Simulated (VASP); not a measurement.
# LuTl3 in VASP: further runs

Runs on LuTl3. Level: PBEsol. Tasks: electric field gradients.

Everything below comes from runs of VASP 6.6.1. Logs are shortened: lines on timing, memory, paths and dates and some standing lists are left out, and cuts for length are marked.

## Step 1: The cell of the first run

It takes space group Pm-3m (No. 221, cubic). The conventional cell has a = 4.744 Å, b = 4.744 Å, c = 4.744 Å, α = 90.00°, β = 90.00°, γ = 90.00°. Within 4.4 Å of Lu (site symmetry m-3m) lie 12 Tl at 3.35 Å. Tl (site symmetry 4/mmm) has 4 Lu at 3.35 Å and 8 Tl at 3.35 Å within 4.4 Å.

## Step 2: Electric field gradients, PBEsol (26.70 Å³/atom)

INCAR

```
SYSTEM = LuTl3
PREC     = Accurate       ! precision mode
ENCUT    = 520            ! plane-wave cutoff, eV
EDIFF    = 1E-8           ! SCF threshold, eV
ISMEAR   = -1             ! smearing method
SIGMA    = 0.08           ! smearing width, eV
LREAL    = .FALSE.        ! projectors in reciprocal space
LASPH    = .TRUE.         ! aspherical terms in the spheres
NELM     = 60             ! most SCF steps
ALGO     = Normal         ! electronic algorithm
ISIF     = 2              ! what is computed and relaxed
LWAVE    = .FALSE.        ! write WAVECAR
LCHARG   = .FALSE.        ! write CHGCAR
GGA      = PS             ! functional
LEFG     = .TRUE.       
NBANDS   = 40             ! bands
```

KPOINTS

```
Automatic mesh
0
G
  7 7 7
  0 0 0
```

POSCAR

```
LuTl3
1.0
    4.7442584627      0.0000000000      0.0000000000
    0.0000000000      4.7442584627      0.0000000000
    0.0000000000      0.0000000000      4.7442584627
Lu Tl
1 3
Direct
    0.0000000000      0.0000000000      0.0000000000
    0.0000000000      0.5000000000      0.5000000000
    0.5000000000      0.0000000000      0.5000000000
    0.5000000000      0.5000000000      0.0000000000
```

Potentials or basis: VASP PAW PBE potentials, release 64 (Lu, Tl_d).

The run is started by

```
$ cat potpaw_PBE.64/Lu/POTCAR potpaw_PBE.64/Tl_d/POTCAR > POTCAR
$ mpirun -np 1 vasp_std > vasp.out
```

OUTCAR:

```text
SYSTEM = LuTl3
   PREC = Accurate
   ENCUT = 520
   EDIFF = 1E-8
   ISMEAR = -1
   LREAL = .FALSE.
   LASPH = .TRUE.
   NELM = 60
   ISIF = 2
   GGA = PS

 ion  position               nearest neighbor table
   1  0.000  0.000  0.000-   2 3.35   3 3.35   4 3.35   2 3.35   3 3.35   2 3.35   4 3.35   2 3.35
                             3 3.35   4 3.35   3 3.35   4 3.35
   2  0.000  0.500  0.500-   1 3.35   3 3.35   4 3.35   1 3.35   4 3.35   1 3.35   3 3.35   1 3.35
                             3 3.35   4 3.35   4 3.35   3 3.35
   3  0.500  0.000  0.500-   1 3.35   2 3.35   4 3.35   1 3.35   4 3.35   2 3.35   4 3.35   4 3.35
                             1 3.35   2 3.35   1 3.35   2 3.35
   4  0.500  0.500  0.000-   1 3.35   2 3.35   3 3.35   2 3.35   3 3.35   1 3.35   3 3.35   3 3.35
                             1 3.35   2 3.35   2 3.35   1 3.35

  LATTYP: Found a simple cubic cell.
 ALAT       =     4.7442584627

  Lattice vectors:

 A1 = (   4.7442584627,   0.0000000000,   0.0000000000)
 A2 = (   0.0000000000,   4.7442584627,   0.0000000000)
 A3 = (   0.0000000000,   0.0000000000,   4.7442584627)

Analysis of symmetry for initial positions (statically):
=====================================================================
 Subroutine PRICEL returns:
 Original cell was already a primitive cell.

 Routine SETGRP: Setting up the symmetry group for a
 simple cubic supercell.

 Subroutine GETGRP returns: Found 48 space group operations
 (whereof 48 operations were pure point group operations)
 out of a pool of 48 trial point group operations.

The static configuration has the point symmetry O_h .

Analysis of symmetry for dynamics (positions and initial velocities):
=====================================================================
 Subroutine PRICEL returns:
 Original cell was already a primitive cell.

 Routine SETGRP: Setting up the symmetry group for a
 simple cubic supercell.

 Subroutine GETGRP returns: Found 48 space group operations
 (whereof 48 operations were pure point group operations)
 out of a pool of 48 trial point group operations.

The dynamic configuration has the point symmetry O_h .

 Subroutine INISYM returns: Found 48 space group operations
 (whereof 48 operations are pure point group operations),
 and found     1 'primitive' translations

----------------------------------------------------------------------------------------

                                     Primitive cell

  volume of cell :     106.7837

  direct lattice vectors                    reciprocal lattice vectors
     4.744258463  0.000000000  0.000000000     0.210781096  0.000000000  0.000000000
     0.000000000  4.744258463  0.000000000     0.000000000  0.210781096  0.000000000
     0.000000000  0.000000000  4.744258463     0.000000000  0.000000000  0.210781096

  length of vectors
     4.744258463  4.744258463  4.744258463     0.210781096  0.210781096  0.210781096

  position of ions in fractional coordinates (direct lattice)
     0.000000000  0.000000000  0.000000000
     0.000000000  0.500000000  0.500000000
     0.500000000  0.000000000  0.500000000
     0.500000000  0.500000000  0.000000000

  ion indices of the primitive-cell ions
   primitive index   ion index
                 1           1
                 2           2
                 3           3
                 4           4

----------------------------------------------------------------------------------------

 KPOINTS: Automatic mesh

Automatic generation of k-mesh.
 Grid dimensions read from file:
 generate k-points for:    7    7    7

 Generating k-lattice:

  Cartesian coordinates                     Fractional coordinates (reciprocal lattice)
     0.030111585  0.000000000  0.000000000     0.142857143  0.000000000  0.000000000
     0.000000000  0.030111585  0.000000000     0.000000000  0.142857143  0.000000000
[... 40 lines left out ...]
   ions per type =               1   3
   NGX,Y,Z   is equivalent  to a cutoff of  12.61, 12.61, 12.61 a.u.
   NGXF,Y,Z  is equivalent  to a cutoff of  25.23, 25.23, 25.23 a.u.
 SYSTEM =  LuTl3
   PREC   = accura    normal or accurate (medium, high low for compatibility)
   ISTART =      0    job   : 0-new  1-cont  2-samecut
   ICHARG =      2    charge: 1-file 2-atom 10-const
   ISPIN  =      1    spin polarized calculation?
   LNONCOLLINEAR =      F non collinear calculations
   LSORBIT =      F    spin-orbit coupling
   LASPH  =      T    aspherical Exc in radial PAW
   ENCUT  =  520.0 eV  38.22 Ry    6.18 a.u.   8.82  8.82  8.82*2*pi/ulx,y,z
   NELM   =     60;   NELMIN=  2; NELMDL= -5     # of ELM steps
   EDIFF  = 0.1E-07   stopping-criterion for ELM
   LREAL  =      F    real-space projection
   EDIFFG = 0.1E-06   stopping-criterion for IOM
   NSW    =      0    number of steps for IOM
   IBRION =     -1    ionic relax: 0-MD 1-quasi-New 2-CG
   NFREE  =      0    steps in history (QN), initial steepest desc. (CG)
   ISIF   =      2    stress and relaxation
   ISYM   =      2    0-nonsym 1-usesym 2-fastsym
   POTIM  = 0.5000    time-step for ionic-motion
   TEBEG  =    0.0;   TEEND  =   0.0 temperature during run
   PSTRESS=    0.0 pullay stress
   NELECT =      64.0000    total number of electrons
   NUPDOWN=      -1.0000    fix difference up-down
   EMIN   =  10.00;   EMAX   =-10.00  energy-range for DOS
   EFERMI =   0.00;   METHOD = LEGACY
   ISMEAR =    -1;   SIGMA  =   0.08  broadening in eV -4-tet -1-fermi 0-gaus
   EFERMI_NEDOS =   21; number of points for ismear=-14 and -15
   IALGO  =     38    algorithm
   IMIX   =      4    mixing-type and parameters
     AMIX     =   0.40;   BMIX     =  1.00
     AMIX_MAG =   1.60;   BMIX_MAG =  1.00
  volume/ion in A,a.u.               =      26.70       180.15
  Fermi-wavevector in a.u.,A,eV,Ry     =   1.380278  2.608347 25.921365  1.905167
  Thomas-Fermi vector in A             =   2.505170
   LORBIT       =      0    0 simple, 1 ext, 2 COOP (PROOUT), +10 PAW based schemes
   GGA     = PS    functional components
   LHFCALC =     F    Hartree Fock is set to
   AEXX    =    0.0000 exact exchange contribution
   IVDW    =     0    specifies the selected vdW correction
   LEPSILON=     F    determine dielectric tensor
   LRPA    =     F    only Hartree local field effects (RPA)
 non-spin polarized calculation
  energy-cutoff  :      520.00
  volume of cell :      106.78
 maximum number of plane-waves:      2897
 NGX is ok and might be reduce to    36
   NGX = 17   NGY = 17   NGZ = 17

 number of electron      63.9999986 magnetization

 Free energy of the ion-electron system (eV)
  ---------------------------------------------------
  ext. energy  EPLUGINS =         0.00000000
  ---------------------------------------------------
  free energy    TOTEN  =       -13.57791930 eV

  energy without entropy =      -13.53314383  energy(sigma->0) =      -13.55553156

 E-fermi :   6.1015     XC(G=0): -10.8555

 val. band max:        6.0607695695   @ k =   0.1429   0.1429   0.0000
 cond. band min:       6.1193630907   @ k =   0.4286   0.2857   0.0000
 fundamental gap:      0.0585935211
 Fermi energy:         6.1014905031

 k-point     1 :       0.0000    0.0000    0.0000
  band No.  band energies     occupation
      1     -50.9797      2.00000
      2     -21.6099      2.00000
      3     -21.6099      2.00000
      4     -21.6099      2.00000
      5      -5.8313      2.00000
      6      -5.7916      2.00000
[... 849 lines left out ...]
     39       9.9757      0.00000
     40      14.0880      0.00000

------------------------ aborting loop because EDIFF is reached ----------------------------------------

  FORCE on cell =-STRESS in cart. coord.  units (eV):
  Direction    XX          YY          ZZ          XY          YZ          ZX
  --------------------------------------------------------------------------------------
  -------------------------------------------------------------------------------------
  Total       -2.0386333     -2.0386333     -2.0386333      0.0000000      0.0000000     -0.0000000
  in kB      -30.5875485    -30.5875485    -30.5875485      0.0000000      0.0000000     -0.0000000
  external PRESSURE =     -30.5875485 kB  Pullay stress =       0.0000000 kB

 VOLUME and BASIS-vectors are now :
 -----------------------------------------------------------------------------
  energy-cutoff  :      520.00
  volume of cell :      106.78
      direct lattice vectors                 reciprocal lattice vectors
     4.744258463  0.000000000  0.000000000     0.210781096  0.000000000  0.000000000
     0.000000000  4.744258463  0.000000000     0.000000000  0.210781096  0.000000000
     0.000000000  0.000000000  4.744258463     0.000000000  0.000000000  0.210781096

 POSITION                                       TOTAL-FORCE (eV/Angst)
 -----------------------------------------------------------------------------------
      0.00000      0.00000      0.00000         0.000000      0.000000      0.000000
      0.00000      2.37213      2.37213         0.000000      0.000000      0.000000
      2.37213      0.00000      2.37213         0.000000      0.000000      0.000000
      2.37213      2.37213      0.00000         0.000000      0.000000      0.000000
 -----------------------------------------------------------------------------------
    total drift:                                0.000000      0.000000      0.000000

  FREE ENERGIE OF THE ION-ELECTRON SYSTEM (eV)
  ---------------------------------------------------
  free  energy   TOTEN  =       -13.5779192966 eV

  energy  without entropy=      -13.5331438319  energy(sigma->0) =      -13.55553156

 Electric field gradients (V/A^2)
---------------------------------------------------------------------
 ion       V_xx      V_yy      V_zz      V_xy      V_xz      V_yz
---------------------------------------------------------------------
   1      -0.000    -0.000     0.000     0.000     0.000     0.000
   2     241.463  -120.731  -120.731    -0.000     0.000     0.000
   3    -120.731   241.463  -120.731    -0.000    -0.000    -0.000
   4    -120.731  -120.731   241.463    -0.000     0.000     0.000
---------------------------------------------------------------------

 Electric field gradients after diagonalization (V/A^2)
 (convention: |V_zz| > |V_xx| > |V_yy|)
----------------------------------------------------------------------
 ion       V_xx      V_yy      V_zz     asymmetry (V_yy - V_xx)/ V_zz
----------------------------------------------------------------------
   1       0.000    -0.000    -0.000       0.609
   2    -120.731  -120.731   241.463       0.000
   3    -120.731  -120.731   241.463       0.000
   4    -120.731  -120.731   241.463       0.000
----------------------------------------------------------------------

           NMR quadrupolar parameters

 Cq : quadrupolar parameter    Cq=e*Q*V_zz/h
 eta: asymmetry parameters     (V_yy - V_xx)/ V_zz
 Q  : nuclear electric quadrupole moment in mb (millibarn)
----------------------------------------------------------------------
 ion       Cq(MHz)       eta       Q (mb)
----------------------------------------------------------------------
   1      -0.000       0.609       1.000
   2       0.584       0.000       1.000
   3       0.584       0.000       1.000
   4       0.584       0.000       1.000
----------------------------------------------------------------------
```

Wall time 35 s (1 thread of Intel Xeon 6975P-C (Granite Rapids), shared host); peak memory 0.25 GiB.

What came out:

```
Free energy                             : -13.5779 eV
Pressure                                : -3.1 GPa
Band gap on the k mesh                  : zero (bands 32 and 33 overlap by 2.38 eV)
Largest electric field gradient by atom : Lu +0.0; Tl +241.5 V/Å²
```

Electric field gradients, principal values (V/Å²):
```tsv
atom	least	middle	greatest (by size)
1 Lu	0.000	0.000	0.000
2 Tl	-120.731	-120.731	241.463
3 Tl	-120.731	-120.731	241.463
4 Tl	-120.731	-120.731	241.463
```

Caveat: the cell stands under tension; without QUAD_EFG the Cq values of the log hold for a quadrupole moment of 1 mb, not for the nuclei; the PAW data sets were made with another functional, which shifts forces and pressure a little; spin-orbit coupling is left out, which moves the levels of the heavy elements.

[end of part 1 of 3]
